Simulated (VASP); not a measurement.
# CsCaF3: what each functional gives for the gap, part 2 of 3

How does the band gap of CsCaF3 depend on the functional? The starting structure is a computed structure from the Materials Project. Cell and atoms stay as given. Meshes and data sets differ where the inputs say so.

VASP 6.6.1.

Results so far: LDA 6.815 eV; PBE 7.155 eV; r2SCAN 8.007 eV.

**5. Bands with TB-mBJ**

Level of this step: TB-mBJ; plane waves and PAW (Cs_sv, Ca_sv, F) (VASP).

TB-mBJ is a local potential fitted to gaps: it costs far less than a hybrid but gives no energy. Its energies, forces and stress mean nothing.

Contents of INCAR:

```
SYSTEM = CsCaF3
PREC = Accurate
ENCUT = 460
EDIFF = 1E-06
NELM = 150
ISMEAR = 0
SIGMA = 0.03
LREAL = .FALSE.
ALGO = Normal
METAGGA = MBJ
LASPH = .TRUE.
NBANDS = 35
LORBIT = 11
LWAVE = .FALSE.
LCHARG = .FALSE.
KPAR = 8
```

Contents of POSCAR:

```
CsCaF3
1.0
    4.5205310300      0.0000000000      0.0000000000
    0.0000000000      4.5205310300      0.0000000000
    0.0000000000      0.0000000000      4.5205310300
Cs Ca F
1 1 3
Direct
    0.0000000000      0.0000000000      0.0000000000
    0.5000000000      0.5000000000      0.5000000000
    0.5000000000      0.5000000000      0.0000000000
    0.5000000000      0.0000000000      0.5000000000
    0.0000000000      0.5000000000      0.5000000000
```

Contents of KPOINTS:

```
Automatic mesh
0
Gamma
6 6 6
0 0 0
```

Contents of KPOINTS_OPT:

```
Line mode
8
Line-mode
Reciprocal
  0.00000000   0.00000000   0.00000000 GAMMA
  0.00000000   0.50000000   0.00000000 X

  0.00000000   0.50000000   0.00000000 X
  0.50000000   0.50000000   0.00000000 M

  0.50000000   0.50000000   0.00000000 M
  0.00000000   0.00000000   0.00000000 GAMMA

  0.00000000   0.00000000   0.00000000 GAMMA
  0.50000000   0.50000000   0.50000000 R

  0.50000000   0.50000000   0.50000000 R
  0.00000000   0.50000000   0.00000000 X

  0.50000000   0.50000000   0.00000000 M
  0.50000000   0.50000000   0.50000000 R
```

The projector-augmented-wave data sets are Cs_sv, Ca_sv and F (PBE family, release 64).

Command:

```bash
mpirun -np 8 vasp_std
```

The log of the run:

```text
[banner, memory and clock lines left out]
running    8 mpi-ranks, on    1 nodes
[...]
[... a notice as in an earlier step ...]

 [... a notice as in an earlier step ...]

 LDA part: xc-table for (None), standard interpolation
 POSCAR, INCAR and KPOINTS ok, starting setup
[...]
entering main loop
       N       E                     dE             d eps       ncg     rms          rms(c)
DAV:   1     0.782794055013E+03    0.78279E+03   -0.19376E+04  1400   0.101E+03
DAV:   2     0.468716255194E+03   -0.31408E+03   -0.30160E+03  1677   0.282E+02
DAV:   3     0.448070085060E+03   -0.20646E+02   -0.20459E+02  1951   0.721E+01
DAV:   4     0.447004847336E+03   -0.10652E+01   -0.10545E+01  2204   0.920E+00
[...]
DAV:  53     0.452643252520E+03    0.26069E-05   -0.11771E-11   706   0.165E-05    0.552E-06
DAV:  54     0.452643250307E+03   -0.22128E-05   -0.75523E-12   700   0.804E-06    0.276E-06
DAV:  55     0.452643250415E+03    0.10848E-06   -0.24570E-12   700   0.449E-06
   1 F= 0.45264325E+03 E0= 0.45264325E+03  d E =-.396593E-11
 Start KPOINTS_OPT (optional k-point list driver)
k-point batch [1-20\48]
       N       E                     dE             ncg
DAV:   1    -0.103810949013E+04   -0.15535E+05     1400
DAV:   2    -0.744354451821E+04   -0.64054E+04     1688
DAV:   3    -0.781743883339E+04   -0.37389E+03     1835
DAV:   4    -0.783273882233E+04   -0.15300E+02     2308
DAV:   5    -0.783297543490E+04   -0.23661E+00     1700
DAV:   6    -0.783297766796E+04   -0.22331E-02     1866
DAV:   7    -0.783297770711E+04   -0.39148E-04     1635
DAV:   8    -0.783297770814E+04   -0.10298E-05     1274
DAV:   9    -0.783297770820E+04   -0.56172E-07      940
[...]
k-point batch [41-48\48]
       N       E                     dE             ncg
DAV:   1     0.129781066459E+05   -0.98799E+04      560
DAV:   2     0.103285090170E+05   -0.26496E+04      699
DAV:   3     0.101721662490E+05   -0.15634E+03      751
DAV:   4     0.101666886801E+05   -0.54776E+01      869
DAV:   5     0.101665325070E+05   -0.15617E+00      756
DAV:   6     0.101665315685E+05   -0.93859E-03      740
DAV:   7     0.101665315524E+05   -0.16043E-04      729
DAV:   8     0.101665315522E+05   -0.18562E-06      484
```

It took 90 s on 8 MPI ranks of AMD EPYC 7R43, shared host; peak memory 1.8 GiB; 11 min of CPU time.

OUTCAR, selected parts (step 5):

```text
  Total      -80.1437804    -80.1437804    -80.1437804      0.0000000     -0.0000000      0.0000000
  in kB    -1389.9911740  -1389.9911740  -1389.9911740      0.0000000     -0.0000000      0.0000000
  external PRESSURE =   -1389.9911740 kB  Pullay stress =       0.0000000 kB

  FREE ENERGIE OF THE ION-ELECTRON SYSTEM (eV)
  ---------------------------------------------------
  free  energy   TOTEN  =       452.6432504153 eV

  energy  without entropy=      452.6432504153  energy(sigma->0) =      452.64325042

[... 3 parts as in an earlier step ...]

[... 1 further part left out ...]
[key lines of the parts left out:]
E-fermi :  -0.3059
```

TB-mBJ gives a least gap of 9.868 eV, and a least direct gap of 9.934 eV. The least gap is +3.053 eV from that of LDA.

**6. Bands with LDA + spin-orbit coupling**

Spin-orbit coupling is switched on in this step.

Contents of INCAR:

```
SYSTEM = CsCaF3
PREC = Accurate
ENCUT = 460
EDIFF = 1E-06
NELM = 100
ISMEAR = 0
SIGMA = 0.03
LREAL = .FALSE.
ALGO = Normal
GGA = CA
LNONCOLLINEAR = .TRUE.
MAGMOM = 0 0 0 0 0 0 0 0 0 0 0 0 0 0 0
NBANDS = 52
GGA_COMPAT = .FALSE.
LASPH = .TRUE.
LSORBIT = .TRUE.
LORBIT = 11
LWAVE = .FALSE.
LCHARG = .FALSE.
KPAR = 8
```

POSCAR is that of step 5.

KPOINTS is that of step 5.

KPOINTS_OPT is that of step 5.

Potentials, in the order of the species: Cs_sv, Ca_sv and F (LDA family, release 64).

Command:

```bash
mpirun -np 8 vasp_ncl
```

The log of the run:

```text
[banner, memory and clock lines left out]
running    8 mpi-ranks, on    1 nodes
[...]
[... a notice as in an earlier step ...]

 LDA part: xc-table for (Slater(with rela. corr.)+CA(PZ))
 , standard interpolation
 POSCAR, INCAR and KPOINTS ok, starting setup
[...]
entering main loop
       N       E                     dE             d eps       ncg     rms          rms(c)
DAV:   1     0.356679903319E+03    0.35668E+03   -0.19491E+04  2080   0.135E+03
DAV:   2    -0.253831884468E+01   -0.35922E+03   -0.34769E+03  2572   0.368E+02
DAV:   3    -0.292428648813E+02   -0.26705E+02   -0.26591E+02  2592   0.107E+02
DAV:   4    -0.308300265395E+02   -0.15872E+01   -0.15848E+01  3304   0.165E+01
[...]
DAV:  12    -0.280718522558E+02    0.13236E-04   -0.77325E-05  2564   0.614E-02    0.127E-02
DAV:  13    -0.280718462083E+02    0.60475E-05   -0.39507E-05  2808   0.417E-02    0.308E-03
DAV:  14    -0.280718465288E+02   -0.32045E-06   -0.35553E-06  2228   0.108E-02
   1 F= -.28071847E+02 E0= -.28071847E+02  d E =-.224455E-36  mag=     0.0000    -0.0000     0.0000
 Start KPOINTS_OPT (optional k-point list driver)
k-point batch [1-20\48]
       N       E                     dE             ncg
DAV:   1    -0.123980482888E+04   -0.14418E+05     2080
DAV:   2    -0.808720265977E+04   -0.68474E+04     2552
DAV:   3    -0.860955553084E+04   -0.52235E+03     2664
DAV:   4    -0.863663666463E+04   -0.27081E+02     3236
DAV:   5    -0.863714740878E+04   -0.51074E+00     2984
DAV:   6    -0.863715414429E+04   -0.67355E-02     2780
DAV:   7    -0.863715435265E+04   -0.20836E-03     2864
DAV:   8    -0.863715435761E+04   -0.49543E-05     2536
DAV:   9    -0.863715435773E+04   -0.12328E-06     1624
[...]
k-point batch [41-48\48]
       N       E                     dE             ncg
DAV:   1     0.119648574387E+05   -0.98164E+04      832
DAV:   2     0.922174163792E+04   -0.27431E+04     1032
DAV:   3     0.901881353303E+04   -0.20293E+03     1144
DAV:   4     0.901111076875E+04   -0.77028E+01     1152
DAV:   5     0.901075352115E+04   -0.35725E+00     1248
DAV:   6     0.901075030194E+04   -0.32192E-02     1100
DAV:   7     0.901075023083E+04   -0.71109E-04     1172
DAV:   8     0.901075022949E+04   -0.13425E-05      888
DAV:   9     0.901075022944E+04   -0.47519E-07      632
```

The job ended after 86 s (8 MPI ranks; peak memory 3.2 GiB).

Parts of OUTCAR (step 6):

```text
  Total       -2.7972081     -2.7972081     -2.7972081     -0.0000000     -0.0000000      0.0000000
  in kB      -48.5139901    -48.5139901    -48.5139901     -0.0000000     -0.0000000      0.0000000
  external PRESSURE =     -48.5139901 kB  Pullay stress =       0.0000000 kB

  FREE ENERGIE OF THE ION-ELECTRON SYSTEM (eV)
  ---------------------------------------------------
  free  energy   TOTEN  =       -28.0718465288 eV

  energy  without entropy=      -28.0718465288  energy(sigma->0) =      -28.07184653

 magnetization (x)
# of ion       s       p       d       tot
------------------------------------------
    1        0.000  -0.000   0.000  -0.000
    2        0.000   0.000   0.000   0.000
    3        0.000  -0.000   0.000  -0.000
    4        0.000   0.000   0.000   0.000
    5        0.000   0.000   0.000   0.000
--------------------------------------------------
tot          0.000  -0.000   0.000   0.000

 magnetization (y)
# of ion       s       p       d       tot
------------------------------------------
    1        0.000  -0.000   0.000  -0.000
    2        0.000   0.000   0.000   0.000
    3        0.000   0.000   0.000   0.000
    4       -0.000   0.000   0.000  -0.000
    5       -0.000   0.000   0.000  -0.000
--------------------------------------------------
tot          0.000   0.000   0.000   0.000

 magnetization (z)
# of ion       s       p       d       tot
------------------------------------------
    1        0.000   0.000   0.000   0.000
    2       -0.000  -0.000   0.000  -0.000
    3       -0.000   0.000   0.000  -0.000
    4        0.000  -0.000   0.000  -0.000
    5        0.000  -0.000   0.000  -0.000
--------------------------------------------------
tot         -0.000  -0.000   0.000  -0.000

[... 2 parts as in an earlier step ...]

[... 2 further parts left out ...]
[key lines of the parts left out:]
E-fermi :  -1.7277
```

LDA + spin-orbit coupling gives a direct gap of 6.774 eV. The least gap is -0.041 eV from that of LDA.

**7. Bands with r2SCAN + spin-orbit coupling**

Changes to INCAR since step 6:

```diff
@@ -9,3 +9,4 @@
 ALGO = Normal
-GGA = CA
+METAGGA = R2SCAN
+LASPH = .TRUE.
 LNONCOLLINEAR = .TRUE.
@@ -14,3 +15,2 @@
 GGA_COMPAT = .FALSE.
-LASPH = .TRUE.
 LSORBIT = .TRUE.
```

POSCAR is that of step 6.

KPOINTS is that of step 6.

KPOINTS_OPT is that of step 6.

The projector-augmented-wave data sets are Cs_sv, Ca_sv and F (PBE family, release 64).

Command:

```bash
mpirun -np 8 vasp_ncl
```

The log of the run:

```text
[... set-up lines as in an earlier step ...]
 entering main loop
       N       E                     dE             d eps       ncg     rms          rms(c)
DAV:   1     0.330256267739E+03    0.33026E+03   -0.19911E+04  2080   0.138E+03
DAV:   2    -0.441447649239E+02   -0.37440E+03   -0.36177E+03  2572   0.382E+02
DAV:   3    -0.720505765234E+02   -0.27906E+02   -0.27776E+02  2576   0.111E+02
DAV:   4    -0.740580119576E+02   -0.20074E+01   -0.20026E+01  3396   0.173E+01
[...]
DAV:  13    -0.601870186898E+02    0.97717E-05   -0.21025E-04  2504   0.960E-02    0.379E-02
DAV:  14    -0.601869899151E+02    0.28775E-04   -0.17370E-04  2508   0.825E-02    0.488E-03
DAV:  15    -0.601869903138E+02   -0.39868E-06   -0.83454E-06  2428   0.186E-02
   1 F= -.60186990E+02 E0= -.60186990E+02  d E =-.481976E-28  mag=    -0.0000     0.0000     0.0000
 Start KPOINTS_OPT (optional k-point list driver)
k-point batch [1-20\48]
       N       E                     dE             ncg
DAV:   1    -0.134722430810E+04   -0.14526E+05     2080
DAV:   2    -0.860673077351E+04   -0.72595E+04     2568
DAV:   3    -0.913273584100E+04   -0.52601E+03     2560
DAV:   4    -0.916665272485E+04   -0.33917E+02     3344
DAV:   5    -0.916713558804E+04   -0.48286E+00     2968
DAV:   6    -0.916714274104E+04   -0.71530E-02     2844
DAV:   7    -0.916714295318E+04   -0.21214E-03     2792
DAV:   8    -0.916714295908E+04   -0.58994E-05     2432
DAV:   9    -0.916714295924E+04   -0.15842E-06     1592
[...]
k-point batch [41-48\48]
       N       E                     dE             ncg
DAV:   1     0.119191757546E+05   -0.98621E+04      832
DAV:   2     0.901487659307E+04   -0.29043E+04     1032
DAV:   3     0.880995058661E+04   -0.20493E+03     1104
DAV:   4     0.880006319357E+04   -0.98874E+01     1264
DAV:   5     0.879978418735E+04   -0.27901E+00     1256
DAV:   6     0.879978119155E+04   -0.29958E-02     1152
DAV:   7     0.879978113531E+04   -0.56237E-04     1052
DAV:   8     0.879978113337E+04   -0.19398E-05      948
DAV:   9     0.879978113331E+04   -0.59819E-07      616
```

It took 7.1 min on 8 MPI ranks; peak memory 3.7 GiB; 52 min of CPU time.

OUTCAR, selected parts (step 7):

```text
  Total       -0.4572453     -0.4572453     -0.4572453      0.0000000     -0.0000000      0.0000000
  in kB       -7.9303337     -7.9303337     -7.9303337      0.0000000     -0.0000000      0.0000000
  external PRESSURE =      -7.9303337 kB  Pullay stress =       0.0000000 kB

  FREE ENERGIE OF THE ION-ELECTRON SYSTEM (eV)
  ---------------------------------------------------
  free  energy   TOTEN  =       -60.1869903138 eV

  energy  without entropy=      -60.1869903138  energy(sigma->0) =      -60.18699031

 magnetization (x)
# of ion       s       p       d       tot
------------------------------------------
    1        0.000   0.000   0.000   0.000
    2        0.000   0.000   0.000   0.000
    3       -0.000  -0.000   0.000  -0.000
    4        0.000   0.000   0.000   0.000
    5       -0.000   0.000   0.000   0.000
--------------------------------------------------
tot          0.000   0.000   0.000   0.000

 magnetization (y)
# of ion       s       p       d       tot
------------------------------------------
    1        0.000   0.000   0.000   0.000
    2        0.000   0.000   0.000   0.000
    3       -0.000   0.000   0.000   0.000
    4        0.000   0.000   0.000   0.000
    5        0.000   0.000   0.000   0.000
--------------------------------------------------
tot          0.000   0.000   0.000   0.000

 magnetization (z)
# of ion       s       p       d       tot
------------------------------------------
    1        0.000  -0.000   0.000  -0.000
    2       -0.000  -0.000  -0.000  -0.000
    3        0.000   0.000   0.000   0.000
    4        0.000   0.000   0.000   0.000
    5        0.000   0.000   0.000   0.000
--------------------------------------------------
tot         -0.000   0.000  -0.000   0.000

[... 3 parts as in an earlier step ...]

[... 1 further part left out ...]
[key lines of the parts left out:]
E-fermi :  -1.9818
```

r2SCAN + spin-orbit coupling gives a direct gap of 7.972 eV. The least gap is -0.035 eV from that of r2SCAN.

**8. Bands with TB-mBJ + spin-orbit coupling**

Changes to INCAR since step 7:

```diff
@@ -4,3 +4,3 @@
 EDIFF = 1E-06
-NELM = 100
+NELM = 150
 ISMEAR = 0
@@ -9,3 +9,3 @@
 ALGO = Normal
-METAGGA = R2SCAN
+METAGGA = MBJ
 LASPH = .TRUE.
```

POSCAR is that of step 7.

KPOINTS is that of step 7.

KPOINTS_OPT is that of step 7.

Command:

```bash
mpirun -np 8 vasp_ncl
```

The log of the run:

```text
[... set-up lines as in an earlier step ...]
 entering main loop
       N       E                     dE             d eps       ncg     rms          rms(c)
DAV:   1     0.833256305970E+03    0.83326E+03   -0.19340E+04  2080   0.135E+03
DAV:   2     0.476535088638E+03   -0.35672E+03   -0.34446E+03  2580   0.367E+02
DAV:   3     0.449065544717E+03   -0.27470E+02   -0.27329E+02  2608   0.108E+02
DAV:   4     0.446862009292E+03   -0.22035E+01   -0.21958E+01  3436   0.175E+01
[...]
DAV:  50     0.452427357949E+03    0.10717E-04   -0.23405E-11  1088   0.321E-05    0.498E-06
DAV:  51     0.452427362799E+03    0.48495E-05    0.17894E-13  1088   0.159E-05    0.444E-06
DAV:  52     0.452427363221E+03    0.42188E-06    0.17325E-12  1088   0.679E-06
   1 F= 0.45242736E+03 E0= 0.45242736E+03  d E =-.887856E-32  mag=     0.0000    -0.0000    -0.0000
 Start KPOINTS_OPT (optional k-point list driver)
k-point batch [1-20\48]
       N       E                     dE             ncg
DAV:   1     0.944435756662E+02   -0.13084E+05     2080
DAV:   2    -0.730811477962E+04   -0.74026E+04     2584
DAV:   3    -0.781054257998E+04   -0.50243E+03     2528
DAV:   4    -0.784788279857E+04   -0.37340E+02     3424
DAV:   5    -0.784846709230E+04   -0.58429E+00     3104
DAV:   6    -0.784847813598E+04   -0.11044E-01     2988
DAV:   7    -0.784847841465E+04   -0.27867E-03     2908
DAV:   8    -0.784847842842E+04   -0.13770E-04     2640
DAV:   9    -0.784847842888E+04   -0.45587E-06     1804
[...]
k-point batch [41-48\48]
       N       E                     dE             ncg
DAV:   1     0.124828149501E+05   -0.92984E+04      832
DAV:   2     0.954006953183E+04   -0.29427E+04     1048
DAV:   3     0.934071423533E+04   -0.19936E+03     1084
DAV:   4     0.933025166471E+04   -0.10463E+02     1416
DAV:   5     0.932996118219E+04   -0.29048E+00     1212
DAV:   6     0.932995597160E+04   -0.52106E-02     1192
DAV:   7     0.932995577555E+04   -0.19605E-03     1204
DAV:   8     0.932995577163E+04   -0.39195E-05     1032
DAV:   9     0.932995577153E+04   -0.10192E-06      660
```

Wall time 6.9 min (8 MPI ranks); peak memory 3.9 GiB.

OUTCAR, selected parts (step 8):

```text
  Total      -80.2592647    -80.2592647    -80.2592647     -0.0000000     -0.0000000      0.0000000
  in kB    -1391.9941014  -1391.9941014  -1391.9941014     -0.0000000     -0.0000000      0.0000000
  external PRESSURE =   -1391.9941014 kB  Pullay stress =       0.0000000 kB

  FREE ENERGIE OF THE ION-ELECTRON SYSTEM (eV)
  ---------------------------------------------------
  free  energy   TOTEN  =       452.4273632206 eV

  energy  without entropy=      452.4273632206  energy(sigma->0) =      452.42736322

 magnetization (x)
# of ion       s       p       d       tot
------------------------------------------
    1        0.000  -0.000   0.000   0.000
    2        0.000  -0.000  -0.000  -0.000
    3        0.000   0.000   0.000   0.000
    4       -0.000   0.000   0.000   0.000
    5        0.000   0.000   0.000   0.000
--------------------------------------------------
tot          0.000   0.000  -0.000   0.000

 magnetization (y)
# of ion       s       p       d       tot
------------------------------------------
    1        0.000   0.000   0.000   0.000
    2        0.000   0.000   0.000   0.000
    3       -0.000  -0.000   0.000  -0.000
    4        0.000  -0.000   0.000  -0.000
    5       -0.000  -0.000   0.000  -0.000
--------------------------------------------------
tot          0.000  -0.000   0.000   0.000

 magnetization (z)
# of ion       s       p       d       tot
------------------------------------------
    1        0.000   0.000   0.000   0.000
    2        0.000   0.000   0.000   0.000
    3       -0.000   0.000   0.000   0.000
    4       -0.000  -0.000   0.000  -0.000
    5        0.000  -0.000   0.000   0.000
--------------------------------------------------
tot          0.000  -0.000   0.000   0.000

[... 3 parts as in an earlier step ...]

[... 1 further part left out ...]
[key lines of the parts left out:]
E-fermi :  -0.2017
```

TB-mBJ + spin-orbit coupling gives a least gap of 9.790 eV, and a least direct gap of 9.823 eV. The least gap is -0.078 eV from that of TB-mBJ.

(Continued in part 3 of 3.)

[Lines on the potential files, build, host, timing and source positions are cut from VASP's logs without a mark.]

[Logs are printed without paths, hosts, clocks, repeated set-up lines and the standing remarks that a program may print on its own settings, such as how far it seeks lower states.]

[Hosts, paths, dates, database ids (printed as entryN), source tags and the programs' standing remarks are cut or masked in the printed files.]
